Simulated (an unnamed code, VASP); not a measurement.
# ZnGa47O72 in two plane-wave programs, part 2 of 2

One calculation is typed for both programs; each brings its own data sets. How far apart do they land? Of the first pair: The structure shown is the start of the unnamed-code relaxation below; VASP solves that cell, so the two are compared at the walk's first step.

VASP 6.6.1 and the unnamed code.

So far. Step 3 (VASP: single point, PBE, start cell, pair 1): The run ends at a pressure of 3.28 GPa, with forces up to 0.34 eV/Å.

## 6. VASP: single point, PBE, relaxed atoms in a fixed cell, pair 2

Level of this step: PBE; plane waves and PAW (Ga_d, O, Zn) (VASP).

The same cell, functional, mesh and smearing now go to VASP, with its own data sets.

Contents of INCAR:

```
SYSTEM = ZnGa47O72
PREC = Accurate
ENCUT = 520
EDIFF = 1E-06
NELM = 120
ISMEAR = -1
SIGMA = 0.01
LREAL = Auto
ALGO = Normal
GGA = PE
NELECT = 1056
NBANDS = 624
LORBIT = 11
LWAVE = .FALSE.
LCHARG = .FALSE.
ISIF = 2
LASPH = .TRUE.
GGA_COMPAT = .FALSE.
EFERMI = MIDGAP
NCORE = 4
```

Contents of POSCAR:

```
ZnGa47O72
1.0
   12.4559539900      0.0000000000      0.0134573200
    0.0000000000      9.2496623100      0.0000000000
   -2.7954349400      0.0000000000     11.4171539400
Ga O Zn
47 72 1
Direct
    0.3416500000      0.9983500000      0.3428500000
    0.8417100000      0.1667200000      0.3430500000
[... 1 atom line left out ...]
    0.6588500000      0.0000100000      0.1573100000
[... 3 atom lines left out ...]
    0.5901100000      0.1667200000      0.3977000000
[... 3 atom lines left out ...]
    0.6585550000      0.0002200000      0.6574500000
[... 4 atom lines left out ...]
    0.3416500000      0.3350900000      0.3428500000
    0.8419200000      0.5000500000      0.3427600000
    0.1598900000      0.5010600000      0.1583300000
    0.6588500000      0.3334300000      0.1573100000
    0.4094500000      0.4991350000      0.1038500000
[... 2 atom lines left out ...]
    0.5913700000      0.5006850000      0.3981300000
[... 3 atom lines left out ...]
    0.6585550000      0.3332200000      0.6574500000
    0.4095900000      0.4984900000      0.6019300000
[... 3 atom lines left out ...]
    0.8419200000      0.8333900000      0.3427600000
    0.1598900000      0.8323800000      0.1583300000
    0.6579200000      0.6667200000      0.1577300000
    0.4094500000      0.8343050000      0.1038500000
[... 2 atom lines left out ...]
    0.5913700000      0.8327550000      0.3981300000
[... 3 atom lines left out ...]
    0.6574300000      0.6667200000      0.6566600000
    0.4095900000      0.8349500000      0.6019300000
[... 4 atom lines left out ...]
    0.5056600000      0.9996100000      0.3721400000
    0.4971700000      0.0004800000      0.1276500000
[... 11 atom lines left out ...]
    0.4974400000      0.0008200000      0.6312700000
[... 10 atom lines left out ...]
    0.5056600000      0.3338300000      0.3721400000
    0.4971700000      0.3329600000      0.1276500000
[... 1 atom line left out ...]
    0.3240900000      0.4901500000      0.2143200000
[... 2 atom lines left out ...]
    0.6751600000      0.4993000000      0.2821000000
[... 1 atom line left out ...]
    0.6634000000      0.5004600000      0.0546000000
    0.3320750000      0.4899900000      0.4493750000
[... 3 atom lines left out ...]
    0.4974400000      0.3326200000      0.6312700000
[... 4 atom lines left out ...]
    0.6738700000      0.5004400000      0.7832200000
[... 1 atom line left out ...]
    0.6647100000      0.4992500000      0.5559700000
[... 3 atom lines left out ...]
    0.5096000000      0.6667200000      0.3737900000
    0.4953600000      0.6667200000      0.1282500000
[... 1 atom line left out ...]
    0.3240900000      0.8432900000      0.2143200000
    0.8265200000      0.6667200000      0.2176600000
    0.1668700000      0.6667200000      0.2766000000
    0.6751600000      0.8341400000      0.2821000000
    0.1644000000      0.6667200000      0.0530000000
    0.6634000000      0.8329800000      0.0546000000
    0.3320750000      0.8434500000      0.4493750000
    0.8364200000      0.6667200000      0.4456100000
[... 2 atom lines left out ...]
    0.4951100000      0.6667200000      0.6282400000
[... 2 atom lines left out ...]
    0.8257400000      0.6667200000      0.7177400000
[... 3 atom lines left out ...]
    0.6647100000      0.8341900000      0.5559700000
[... 2 atom lines left out ...]
    0.3419500000      0.6667200000      0.3479400000
```

Contents of KPOINTS:

```
Automatic mesh
0
Gamma
1 1 1
0 0 0
```

The projector-augmented-wave data sets are Ga_d, O and Zn (PBE family, release 64).

Started as:

```
$ mpirun -np 16 vasp_gam
```

Log:

```text
[... set-up lines as in an earlier step ...]
 entering main loop
       N       E                     dE             d eps       ncg     rms          rms(c)
DAV:   1     0.303014780999E+05    0.30301E+05   -0.39821E+05  1376   0.340E+03
DAV:   2     0.748662296255E+04   -0.22815E+05   -0.21758E+05  1248   0.949E+02
DAV:   3     0.431714766724E+03   -0.70549E+04   -0.65152E+04  1672   0.371E+02
DAV:   4    -0.740967769735E+03   -0.11727E+04   -0.11482E+04  1616   0.157E+02
DAV:   5    -0.814218312010E+03   -0.73251E+02   -0.72209E+02  1592   0.427E+01BRMIX: very serious problems
 the old and the new charge density differ
 old charge density:  1055.00000 new 1055.99999
    0.592E+01
DAV:   6    -0.702535170962E+03    0.11168E+03   -0.37281E+02  2256   0.639E+01    0.171E+01
DAV:   7    -0.706462149371E+03   -0.39270E+01   -0.61454E+01  1440   0.133E+01    0.124E+01
DAV:   8    -0.706287004061E+03    0.17515E+00   -0.84944E+00  1608   0.158E+01    0.448E+00
DAV:   9    -0.706243783628E+03    0.43220E-01   -0.26309E+00  1448   0.816E+00    0.243E+00
[...]
DAV:  19    -0.706206411627E+03   -0.10787E-05   -0.34105E-05  1848   0.164E-02    0.520E-03
DAV:  20    -0.706206412426E+03   -0.79861E-06   -0.17000E-05  1368   0.103E-02    0.277E-03
DAV:  21    -0.706206412111E+03    0.31540E-06   -0.12891E-06   792   0.100E-02
   1 F= -.70620641E+03 E0= -.70620641E+03  d E =0.000000E+00
```

Parts of OUTCAR (step 6):

```text
  FREE ENERGIE OF THE ION-ELECTRON SYSTEM (eV)
  ---------------------------------------------------
  free  energy   TOTEN  =      -706.2064121106 eV

  energy  without entropy=     -706.2064121106  energy(sigma->0) =     -706.20641211
```

The run ends at a pressure of 2.33 GPa, with forces up to 0.033 eV/Å.

## 7. Differences

Both answers:

```
              quantity  unnamed  VASP  difference
gap on the k mesh (eV)   1.749  1.718      +0.031
```

A gap on the mesh is an upper bound, since the band edges may lie between its points. The cell carries a charge of -1 e against a uniform background, so its pressure also hangs on how the neutralising background is counted, and in a defect's cell a gap may be the spacing between its levels.

## 8. What came out

```yaml
r_m_s_force_difference_single_point_pbe_start_cell_pair_1: 9.6 meV/Å
difference_in_gap_on_the_k_mesh_single_point_pbe_relaxed_atoms_in_a_fixed_cell_pair_2: 0.031 eV
```

What this shows: The r.m.s. force difference is 9.6 meV/Å (single point, PBE, start cell, pair 1), within the 12 meV/Å picked in this series as the mark of a large difference. How closely two codes agree says nothing of how well the functional describes the real material.

[Lines on the potential files, build, host, timing and source positions are cut from VASP's logs without a mark.]

[Logs are printed without paths, hosts, clocks, repeated set-up lines and the standing remarks that a program may print on its own settings, such as how far it seeks lower states.]

[Hosts, paths, dates, database ids (printed as entryN), source tags and the programs' standing remarks are cut or masked in the printed files.]

[VASP runs that did not converge can be left out without a line of their own.]
